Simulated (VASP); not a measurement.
YbSe, 2 atoms in the cell. The structure is cubic, space group Fm-3m (No. 225). Conventional cell: a = 5.867 Å, b = 5.867 Å, c = 5.867 Å, α = 90.00°, β = 90.00°, γ = 90.00°. Yb (site symmetry m-3m) has 6 Se at 2.93 Å as nearest neighbours. Se (site symmetry m-3m) has 6 Yb at 2.93 Å as nearest neighbours. 

```yaml
Program: VASP 6.6.1
Task: single point
Functional: LDA
Potentials_or_basis: VASP PAW PBE potentials, release 64 (Yb_2, Se), 4f in core
Cutoff: 600 eV
k_mesh: 8 × 8 × 8
Occupations: gaussian, width 0.02 eV
Spin: collinear spin, ferromagnetic start
Starting_moments: "[1.0, 0.0] μB"
Further_INCAR_settings: ALGO = Normal; EDIFF = 1e-07
```

Potentials or basis: VASP PAW PBE potentials, release 64 (Yb_2, Se), 4f in core.

Run with:

```console
$ cat potpaw_PBE.64/Yb_2/POTCAR potpaw_PBE.64/Se/POTCAR > POTCAR
$ mpirun -np 1 vasp_std > vasp.out
```

Hardware: 1 thread of Intel(R) Xeon(R) Platinum 8259CL CPU @ 2.50GHz (Skylake/Cascade Lake) (shared host).

**Question.** How long does it take, and how much memory?

**Answer.** Wall time 35 s on 1 thread of Intel(R) Xeon(R) Platinum 8259CL CPU @ 2.50GHz (Skylake/Cascade Lake), with other jobs on the host, peak memory 0.2 GiB. Counts: scf iterations 14, k points 29.
